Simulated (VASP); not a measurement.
Bi, 2 atoms in the cell. The structure is trigonal, space group R-3m (No. 166). The conventional cell has a = 4.595 Å, b = 4.595 Å, c = 11.969 Å, α = 90.00°, β = 90.00°, γ = 120.00°. Bi (site symmetry 3m) has 6 Bi at 3.10 to 3.56 Å within 4.1 Å. 

| Property | Result |
| --- | --- |
| Program | VASP 6.6.1 |
| Task | single point |
| Functional | PBEsol |
| Potentials or basis | VASP PAW PBE potentials, release 64 (Bi_d) |
| Cutoff | 500 eV |
| k mesh | 7 × 7 × 7 |
| Occupations | methfessel-paxton, width 0.05 eV |
| Spin | non-collinear spin, zero start, spin-orbit coupling |
| Starting moments | [[0.0, 0.0, 0.0], [0.0, 0.0, 0.0]] μB |
| Dipole correction | no |
| Further INCAR settings | ALGO = Normal; EDIFF = 1e-06; NBANDS = 42 |

Potentials or basis: VASP PAW PBE potentials, release 64 (Bi_d).

Run with:

```console
$ cat potpaw_PBE.64/Bi_d/POTCAR > POTCAR
$ mpirun -np 1 vasp_ncl > vasp.out
```

Hardware: 1 thread of Intel(R) Xeon(R) Platinum 8488C (Sapphire Rapids), with other jobs on the host.

Problem. How long does it take, and how much memory?

Solution. It took 3.1 min on 1 thread of Intel(R) Xeon(R) Platinum 8488C (Sapphire Rapids), on a shared host, peak memory 0.45 GiB. Counts: scf iterations 11, k points 44.
